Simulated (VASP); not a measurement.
**SbSI (space group Pnma): computed properties**

These are LDA (Ceperley-Alder, Perdew-Zunger), VASP's LDA PAW potentials (set 64) (plane waves; VASP 6.6.1) values and carry that method's errors.

For SbSI, the space group comes out as Pnma (62), the cell comes out as a = 8.2917 Å, b = 4.0099 Å, c = 9.9666 Å, α = 90.00°, β = 90.00°, γ = 90.00° and the volume per atom comes out as 27.62 Å³/atom. The band gap (over mesh and band path) is 1.47 eV and the smallest direct gap (over mesh and band path) is 1.56 eV. The density is 5.63 g/cm³.

ISSb is modelled in the orthorhombic space group Pnma (No. 62), Pearson symbol oP12. Cell: a = 8.292 Å, b = 4.010 Å, c = 9.967 Å, α = β = γ = 90.00°. Sb on 4c sees 1 S at 2.497 Å and 2 S at 2.659 Å and 2 I at 3.091 Å (square pyramidal). S on 4c sees 1 Sb at 2.497 Å and 2 Sb at 2.659 Å (trigonal pyramidal). I on 4c sees 2 Sb at 3.091 Å (bent). (Neighbours: up to the widest gap in distance over summed covalent radii, below 1.35, at either atom.)

Measured: gap 1.88 eV (computed value off by -0.41 eV), as given by Keith T. Butler et al., Energy & Environmental Science (2014), arXiv:1412.6929.  Unless said otherwise, spin-orbit coupling is left out, though it shifts the bands of the heavy elements here.

The structure comes from a computed database's SbSI entry (Pnma). It was relaxed first, which changed the volume by -13 %. Symmetry was kept, so distortions that lower it aren't found.
